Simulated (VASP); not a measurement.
# Ta3Ru (Cmmm) in VASP: a series of runs

Runs on Ta3Ru. Level: PBEsol. Tasks: single point, relaxation of shape and atoms at fixed volume.

Everything below comes from runs of VASP 6.6.1. Logs are shortened: lines on timing, memory, paths and dates and some standing lists are left out, and cuts for length are marked.

## (1) The cell of the first run

It takes space group Cmmm (No. 65, orthorhombic). The conventional cell has a = 3.417 Å, b = 4.791 Å, c = 8.905 Å, α = 90.00°, β = 90.00°, γ = 90.00°. Within 3.6 Å of Ta (site symmetry mm2) lie 4 Ru at 2.69 to 3.17 Å and 10 Ta at 2.92 to 3.42 Å. Within 3.8 Å of Ta (site symmetry mmm) lie 14 Ta at 2.92 to 3.42 Å. Ru (site symmetry mmm) has 8 Ta at 2.69 to 3.17 Å and 6 Ru at 2.94 to 3.42 Å within 3.6 Å.

## (2) Single point, PBEsol (18.23 Å³/atom)

Input file INCAR:

```
SYSTEM = Ta3Ru
PREC = Accurate
ENCUT = 520
EDIFF = 1E-6
ISMEAR = 0
SIGMA = 0.1
LREAL = .False.
LASPH = .True.
NELM = 100
ALGO = Fast
ISIF = 2
LWAVE = .False.
LCHARG = .False.
GGA = PS
NBANDS = 32
```

Input file KPOINTS:

```
Automatic mesh
0
Gamma
  16 16 6
  0 0 0
```

Input file POSCAR:

```
Ta3Ru
1.0
    1.7087243873     -2.3957420451      0.0000000000
    1.7087243873      2.3957420451      0.0000000000
    0.0000000000      0.0000000000      8.9046822236
Ta Ru
3 1
Direct
    0.5000000000      0.5000000000      0.7662952046
    0.0000000000      0.0000000000      0.5000000000
    0.5000000000      0.5000000000      0.2337047954
    0.0000000000      0.0000000000      0.0000000000
```

Potentials or basis: VASP PAW PBE potentials, release 64 (Ta_pv, Ru_pv).

Command:

```bash
$ cat potpaw_PBE.64/Ta_pv/POTCAR potpaw_PBE.64/Ru_pv/POTCAR > POTCAR
$ mpirun -np 1 vasp_std > vasp.out
```

OUTCAR:

```text
SYSTEM = Ta3Ru
   PREC = Accurate
   ENCUT = 520
   EDIFF = 1E-6
   ISMEAR = 0
   LREAL = .False.
   LASPH = .True.
   NELM = 100
   ISIF = 2
   GGA = PS

 ion  position               nearest neighbor table
   1  0.500  0.500  0.766-   4 2.69   4 2.69   2 2.92   2 2.92   4 3.17   4 3.17   2 3.37   2 3.37

   2  0.000  0.000  0.500-   1 2.92   3 2.92   1 2.92   3 2.92   1 3.37   3 3.37   1 3.37   3 3.37

   3  0.500  0.500  0.234-   4 2.69   4 2.69   2 2.92   2 2.92   4 3.17   4 3.17   2 3.37   2 3.37

   4  0.000  0.000  0.000-   1 2.69   3 2.69   1 2.69   3 2.69   1 3.17   3 3.17   1 3.17   3 3.17

  LATTYP: Found a base centered orthorhombic cell.
 ALAT       =     3.4174487746
 B/A-ratio  =     1.4020646413
 C/A-ratio  =     2.6056519968

  Lattice vectors:

 A1 = (   1.7087243873,  -2.3957420451,   0.0000000000)
 A2 = (   1.7087243873,   2.3957420451,   0.0000000000)
 A3 = (   0.0000000000,   0.0000000000,   8.9046822236)

Analysis of symmetry for initial positions (statically):
=====================================================================
 Subroutine PRICEL returns:
 Original cell was already a primitive cell.

 Routine SETGRP: Setting up the symmetry group for a
 base centered orthorhombic supercell.

 Subroutine GETGRP returns: Found  8 space group operations
 (whereof  8 operations were pure point group operations)
 out of a pool of  8 trial point group operations.

The static configuration has the point symmetry D_2h.

Analysis of symmetry for dynamics (positions and initial velocities):
=====================================================================
 Subroutine PRICEL returns:
 Original cell was already a primitive cell.

 Routine SETGRP: Setting up the symmetry group for a
 base centered orthorhombic supercell.

 Subroutine GETGRP returns: Found  8 space group operations
 (whereof  8 operations were pure point group operations)
 out of a pool of  8 trial point group operations.

The dynamic configuration has the point symmetry D_2h.

 Subroutine INISYM returns: Found  8 space group operations
 (whereof  8 operations are pure point group operations),
 and found     1 'primitive' translations

----------------------------------------------------------------------------------------

                                     Primitive cell

  volume of cell :      72.9055

  direct lattice vectors                    reciprocal lattice vectors
     1.708724387 -2.395742045  0.000000000     0.292615944 -0.208703604  0.000000000
     1.708724387  2.395742045  0.000000000     0.292615944  0.208703604  0.000000000
     0.000000000  0.000000000  8.904682224     0.000000000  0.000000000  0.112300470

  length of vectors
     2.942672081  2.942672081  8.904682224     0.359417981  0.359417981  0.112300470

  position of ions in fractional coordinates (direct lattice)
     0.500000000  0.500000000  0.766295205
     0.000000000  0.000000000  0.500000000
     0.500000000  0.500000000  0.233704795
     0.000000000  0.000000000  0.000000000

  ion indices of the primitive-cell ions
   primitive index   ion index
                 1           1
                 2           2
                 3           3
                 4           4

----------------------------------------------------------------------------------------

 KPOINTS: Automatic mesh

Automatic generation of k-mesh.
 Grid dimensions read from file:
 generate k-points for:   16   16    6

 Generating k-lattice:

  Cartesian coordinates                     Fractional coordinates (reciprocal lattice)
     0.018288497 -0.013043975  0.000000000     0.062500000 -0.000000000  0.000000000
     0.018288497  0.013043975  0.000000000    -0.000000000  0.062500000  0.000000000
     0.000000000  0.000000000  0.018716745     0.000000000  0.000000000  0.166666667

  Length of vectors
     0.022463624  0.022463624  0.018716745

  Shift w.r.t. Gamma in fractional coordinates (k-lattice)
     0.000000000  0.000000000  0.000000000

 Subroutine IBZKPT returns following result:
 ===========================================

 Found    292 irreducible k-points:

 Following reciprocal coordinates:
            Coordinates               Weight
  0.000000  0.000000  0.000000      1.000000
  0.062500 -0.000000  0.000000      4.000000
  0.125000 -0.000000  0.000000      4.000000
  0.187500  0.000000  0.000000      4.000000
  0.250000 -0.000000  0.000000      4.000000
  0.312500 -0.000000  0.000000      4.000000
[... 16 lines left out ...]
 -0.125000  0.062500  0.000000      4.000000
 -0.062500  0.062500  0.000000      2.000000
 [... further k-points ...]
   k-points           NKPTS =    292   k-points in BZ     NKDIM =    292   number of bands    NBANDS=     32
   number of dos      NEDOS =    301   number of ions     NIONS =      4
   total plane-waves  NPLWV =  40320
   dimension x,y,z NGX =    24 NGY =   24 NGZ =   70
   dimension x,y,z NGXF=    48 NGYF=   48 NGZF=  140
   ions per type =               3   1
   NGX,Y,Z   is equivalent  to a cutoff of  13.56, 13.56, 13.07 a.u.
   NGXF,Y,Z  is equivalent  to a cutoff of  27.12, 27.12, 26.14 a.u.
 SYSTEM =  Ta3Ru
   PREC   = accura    normal or accurate (medium, high low for compatibility)
   ISTART =      0    job   : 0-new  1-cont  2-samecut
   ICHARG =      2    charge: 1-file 2-atom 10-const
   ISPIN  =      1    spin polarized calculation?
   LNONCOLLINEAR =      F non collinear calculations
   LSORBIT =      F    spin-orbit coupling
   LASPH  =      T    aspherical Exc in radial PAW
   ENCUT  =  520.0 eV  38.22 Ry    6.18 a.u.   5.47  5.47 16.56*2*pi/ulx,y,z
   NELM   =    100;   NELMIN=  2; NELMDL= -5     # of ELM steps
   EDIFF  = 0.1E-05   stopping-criterion for ELM
   LREAL  =      F    real-space projection
   EDIFFG = 0.1E-04   stopping-criterion for IOM
   NSW    =      0    number of steps for IOM
   IBRION =     -1    ionic relax: 0-MD 1-quasi-New 2-CG
   NFREE  =      0    steps in history (QN), initial steepest desc. (CG)
   ISIF   =      2    stress and relaxation
   ISYM   =      2    0-nonsym 1-usesym 2-fastsym
   POTIM  = 0.5000    time-step for ionic-motion
   TEBEG  =    0.0;   TEEND  =   0.0 temperature during run
   PSTRESS=    0.0 pullay stress
   NELECT =      47.0000    total number of electrons
   NUPDOWN=      -1.0000    fix difference up-down
   EMIN   =  10.00;   EMAX   =-10.00  energy-range for DOS
   EFERMI =   0.00;   METHOD = LEGACY
   ISMEAR =     0;   SIGMA  =   0.10  broadening in eV -4-tet -1-fermi 0-gaus
   EFERMI_NEDOS =   21; number of points for ismear=-14 and -15
   IALGO  =     68    algorithm
   IMIX   =      4    mixing-type and parameters
     AMIX     =   0.40;   BMIX     =  1.00
     AMIX_MAG =   1.60;   BMIX_MAG =  1.00
  volume/ion in A,a.u.               =      18.23       123.00
  Fermi-wavevector in a.u.,A,eV,Ry     =   1.414232  2.672511 27.212356  2.000052
  Thomas-Fermi vector in A             =   2.535795
   LORBIT       =      0    0 simple, 1 ext, 2 COOP (PROOUT), +10 PAW based schemes
   GGA     = PS    functional components
   LHFCALC =     F    Hartree Fock is set to
   AEXX    =    0.0000 exact exchange contribution
   IVDW    =     0    specifies the selected vdW correction
   LEPSILON=     F    determine dielectric tensor
   LRPA    =     F    only Hartree local field effects (RPA)
 non-spin polarized calculation
 RMM-DIIS sequential band-by-band and
 Gauss-broadening in eV      SIGMA  =   0.10
  energy-cutoff  :      520.00
  volume of cell :       72.91
 maximum number of plane-waves:      2001
 NGX is ok and might be reduce to    24
   NGX = 11   NGY = 11   NGZ = 33

 number of electron      47.0000006 magnetization

 Free energy of the ion-electron system (eV)
  ---------------------------------------------------
  ext. energy  EPLUGINS =         0.00000000
  ---------------------------------------------------
  free energy    TOTEN  =       -47.81237262 eV

  energy without entropy =      -47.78891149  energy(sigma->0) =      -47.80064205

 E-fermi :   6.2458     XC(G=0): -12.6401

 val. band max:        6.2446105937   @ k =  -0.1875   0.1875   0.1667
 cond. band min:       6.2458680045   @ k =  -0.1875   0.1250   0.5000
 fundamental gap:      0.0012574108
 Fermi energy:         6.2457929352

 k-point     1 :       0.0000    0.0000    0.0000
  band No.  band energies     occupation
      1     -36.4448      2.00000
      2     -36.2684      2.00000
      3     -36.1174      2.00000
      4     -28.1561      2.00000
      5     -27.9789      2.00000
      6     -27.6794      2.00000
[... 24 lines left out ...]
     31       9.6077      0.00000
     32       9.6626      0.00000

 k-point     2 :       0.0625   -0.0000    0.0000
  band No.  band energies     occupation
      1     -36.4438      2.00000
      2     -36.2727      2.00000
      3     -36.1225      2.00000
      4     -28.1502      2.00000
      5     -27.9790      2.00000
      6     -27.6903      2.00000
[... 24 lines left out ...]
     31       9.4069      0.00000
     32       9.6742      0.00000

 k-point     3 :       0.1250   -0.0000    0.0000
  band No.  band energies     occupation
      1     -36.4409      2.00000
      2     -36.2864      2.00000
      3     -36.1355      2.00000
      4     -28.1334      2.00000
      5     -27.9805      2.00000
      6     -27.7311      2.00000
[... 24 lines left out ...]
     31       9.3541      0.00000
     32       9.6403      0.00000

 k-point     4 :       0.1875    0.0000    0.0000
  band No.  band energies     occupation
      1     -36.4365      2.00000
      2     -36.3106      2.00000
      3     -36.1510      2.00000
      4     -28.1104      2.00000
      5     -27.9875      2.00000
      6     -27.8136      2.00000
[... 24 lines left out ...]
     31       9.5966      0.00000
     32       9.6248      0.00000

 k-point     5 :       0.2500   -0.0000    0.0000
  band No.  band energies     occupation
      1     -36.4314      2.00000
      2     -36.3441      2.00000
      3     -36.1642      2.00000
      4     -28.0960      2.00000
      5     -28.0083      2.00000
      6     -27.9192      2.00000
[... 584 lines left out ...]
     31       9.5389      0.00000
     32       9.7919      0.00000

 k-point    22 :      -0.1875    0.0625    0.0000
  band No.  band energies     occupation
      1     -36.4361      2.00000
      2     -36.3037      2.00000
      3     -36.1584      2.00000
      4     -28.1149      2.00000
      5     -27.9727      2.00000
      6     -27.7984      2.00000
[... 24 lines left out ...]
     31       9.1890      0.00000
     32       9.3451      0.00000

 k-point    23 :      -0.1250    0.0625    0.0000
  band No.  band energies     occupation
      1     -36.4403      2.00000
      2     -36.2826      2.00000
      3     -36.1422      2.00000
      4     -28.1356      2.00000
      5     -27.9710      2.00000
      6     -27.7225      2.00000
[... 24 lines left out ...]
     31       8.8645      0.00000
     32       9.3838      0.00000

 k-point    24 :      -0.0625    0.0625    0.0000
  band No.  band energies     occupation
      1     -36.4430      2.00000
      2     -36.2730      2.00000
      3     -36.1282      2.00000
      4     -28.1485      2.00000
      5     -27.9745      2.00000
      6     -27.6923      2.00000
[... 24 lines left out ...]
     31       9.0743      0.00000
     32       9.5436      0.00000

 [... further k-points ...]

------------------------ aborting loop because EDIFF is reached ----------------------------------------

  FORCE on cell =-STRESS in cart. coord.  units (eV):
  Direction    XX          YY          ZZ          XY          YZ          ZX
  --------------------------------------------------------------------------------------
  -------------------------------------------------------------------------------------
  Total       -8.1224384     -8.1954300     -8.1837817      0.0000000      0.0000000      0.0000000
  in kB     -178.4993001   -180.1033680   -179.8473844      0.0000000      0.0000000      0.0000000
  external PRESSURE =    -179.4833508 kB  Pullay stress =       0.0000000 kB

 VOLUME and BASIS-vectors are now :
 -----------------------------------------------------------------------------
  energy-cutoff  :      520.00
  volume of cell :       72.91
      direct lattice vectors                 reciprocal lattice vectors
     1.708724387 -2.395742045  0.000000000     0.292615944 -0.208703604  0.000000000
     1.708724387  2.395742045  0.000000000     0.292615944  0.208703604  0.000000000
     0.000000000  0.000000000  8.904682224     0.000000000  0.000000000  0.112300470

 POSITION                                       TOTAL-FORCE (eV/Angst)
 -----------------------------------------------------------------------------------
      1.70872      0.00000      6.82362        -0.000000     -0.000000     -0.012647
      0.00000      0.00000      4.45234         0.000000     -0.000000     -0.000000
      1.70872      0.00000      2.08107        -0.000000     -0.000000      0.012647
      0.00000      0.00000      0.00000         0.000000      0.000000     -0.000000
 -----------------------------------------------------------------------------------
    total drift:                                0.000000     -0.000000     -0.000000

  FREE ENERGIE OF THE ION-ELECTRON SYSTEM (eV)
  ---------------------------------------------------
  free  energy   TOTEN  =       -47.8123726199 eV

  energy  without entropy=      -47.7889114869  energy(sigma->0) =      -47.80064205
```

Run time: 8.3 min. Hardware: 1 thread of AMD EPYC 9R45 (Zen 5), shared host; peak memory 0.61 GiB.

Results:

* Free energy: -47.8124 eV
* Pressure: -17.9 GPa
* Largest force: 0.013 eV/Å
* Band gap on the k mesh: zero (an odd number of electrons rules out a gap without spin polarisation)

Forces on the atoms (eV/Å):
```
Ta   0.000  0.000 -0.013
Ta   0.000  0.000  0.000
Ta   0.000  0.000  0.013
Ru   0.000  0.000  0.000
```

Caveat: the cell stands under tension; the PAW data sets were made with another functional, which shifts forces and pressure a little; spin-orbit coupling is left out, which moves the levels of the heavy elements.

## (3) Single point, PBEsol

This run uses another cell than the first one, of 17.23 Å³/atom.

Input file INCAR:

```
SYSTEM = Ta3Ru
PREC = Accurate
ENCUT = 500
EDIFF = 1E-6
ISMEAR = 0
SIGMA = 0.1
LREAL = .False.
LASPH = .True.
NELM = 120
ALGO = Normal
ISIF = 2
LWAVE = .False.
LCHARG = .False.
GGA = PS
NBANDS = 32
GGA_COMPAT = .False.
```

Input file KPOINTS:

```
Automatic mesh
0
Gamma
  6 6 2
  0 0 0
```

Input file POSCAR:

```
Ta3Ru
1.0
    1.6690900000     -2.3423110000      0.0000000000
    1.6690900000      2.3423110000      0.0000000000
    0.0000000000      0.0000000000      8.8141980000
Ta Ru
3 1
Direct
    0.5000000000      0.5000000000      0.7638840000
    0.0000000000      0.0000000000      0.5000000000
    0.5000000000      0.5000000000      0.2361160000
    0.0000000000      0.0000000000      0.0000000000
```

Potentials or basis: VASP PAW PBE potentials, release 64 (Ta_pv, Ru_pv).

Command:

```bash
$ cat potpaw_PBE.64/Ta_pv/POTCAR potpaw_PBE.64/Ru_pv/POTCAR > POTCAR
$ mpirun -np 1 vasp_std > vasp.out
```

It took 66 s on 1 thread of Oxide Virtual Turin-like, shared host; peak memory 0.17 GiB.

The run converged. Its results:

| Quantity | Value |
| --- | --- |
| Free energy | -48.1379 eV |
| Pressure | -7.7 GPa |
| Largest force | 0.152 eV/Å |
| Band gap on the k mesh | zero (an odd number of electrons rules out a gap without spin polarisation) |

Forces on the atoms (eV/Å):
```
Ta   0.000  0.000  0.152
Ta   0.000  0.000  0.000
Ta   0.000  0.000 -0.152
Ru   0.000  0.000  0.000
```

Stress tensor (GPa, compression positive):
```
-7.88  0.00  0.00
 0.00 -6.85  0.00
 0.00  0.00 -8.23
```

Levels at points of the mesh, in eV from the Fermi level:
| k point | band 20 | band 21 | band 22 | band 23 | band 24 | band 25 | band 26 | band 27 |
| --- | --- | --- | --- | --- | --- | --- | --- | --- |
| (0.00, 0.00, 0.00) | -1.19 | -0.93 | -0.76 | -0.35 | 0.03 | 0.39 | 1.08 | 1.97 |
| (0.50, 0.00, 0.00) | -1.54 | -1.19 | -0.99 | -0.03 | 0.20 | 1.33 | 1.41 | 2.85 |
| (0.50, 0.50, 0.00) | -2.33 | -0.02 | -0.01 | 0.61 | 1.16 | 1.16 | 1.81 | 3.49 |
| (0.00, 0.00, 0.50) | -1.18 | -0.41 | -0.39 | -0.35 | 0.15 | 0.48 | 1.08 | 1.11 |
| (0.50, 0.00, 0.50) | -1.39 | -0.59 | -0.46 | -0.08 | 0.33 | 0.34 | 0.66 | 3.13 |
| (0.50, 0.50, 0.50) | -1.13 | -0.47 | -0.40 | 0.75 | 1.16 | 2.62 | 2.97 | 2.98 |

Caveat: the k points lie up to 0.39 Å⁻¹ apart, too coarse for converged energies and pressures of a metal; the PAW data sets were made with another functional, which shifts forces and pressure a little; spin-orbit coupling is left out, which moves the levels of the heavy elements.

## (4) Single point, PBEsol

This run uses another cell than the first one, of 17.23 Å³/atom.

Input file INCAR:

```
SYSTEM = Ta3Ru
PREC = Accurate
ENCUT = 500
EDIFF = 1E-6
ISMEAR = 0
SIGMA = 0.1
LREAL = .FALSE.
LASPH = .TRUE.
NELM = 120
ALGO = Normal
ISIF = 2
LWAVE = .FALSE.
LCHARG = .FALSE.
GGA = PS
NBANDS = 32
GGA_COMPAT = .FALSE.
```

Input file KPOINTS:

```
regular mesh
0
G
  16 16 6
  0 0 0
```

POSCAR is that of step 3.

Command:

```bash
$ cat potpaw_PBE.64/Ta_pv/POTCAR potpaw_PBE.64/Ru_pv/POTCAR > POTCAR
$ mpirun -np 1 vasp_std > vasp.out
```

Wall time 10 min (1 thread of Oxide Virtual Turin-like, shared host); peak memory 0.55 GiB.

The run converged. Its results:

```yaml
Free_energy: -48.1405 eV
Pressure: -8.3 GPa
Largest_force: 0.087 eV/Å
Band_gap_on_the_k_mesh: zero (an odd number of electrons rules out a gap without spin polarisation)
```

Forces on the atoms (eV/Å):
```
Ta   0.000  0.000  0.087
Ta   0.000  0.000  0.000
Ta   0.000  0.000 -0.087
Ru   0.000  0.000  0.000
```

Stress tensor (GPa, compression positive):
```
-8.65  0.00  0.00
 0.00 -7.62  0.00
 0.00  0.00 -8.55
```

Levels at points of the mesh, in eV from the Fermi level:
```
           k point  band 20  band 21  band 22  band 23  band 24  band 25  band 26  band 27
(0.00, 0.00, 0.00)    -1.30    -1.02    -0.84    -0.44    -0.06     0.29     0.99     1.88
(0.50, 0.00, 0.00)    -1.63    -1.29    -1.08    -0.10     0.11     1.21     1.31     2.77
(0.50, 0.50, 0.00)    -2.43    -0.11    -0.10     0.53     1.05     1.09     1.72     3.40
(0.00, 0.00, 0.50)    -1.26    -0.49    -0.48    -0.44     0.04     0.38     0.99     1.02
(0.50, 0.00, 0.50)    -1.50    -0.67    -0.57    -0.17     0.24     0.25     0.56     3.05
(0.50, 0.50, 0.50)    -1.22    -0.58    -0.51     0.67     1.09     2.52     2.88     2.89
```

Caveat: the cell stands under tension; the PAW data sets were made with another functional, which shifts forces and pressure a little; spin-orbit coupling is left out, which moves the levels of the heavy elements.

[end of part 1 of 2]

The gap in the log of VASP goes by the Fermi energy; the results here count the filled bands.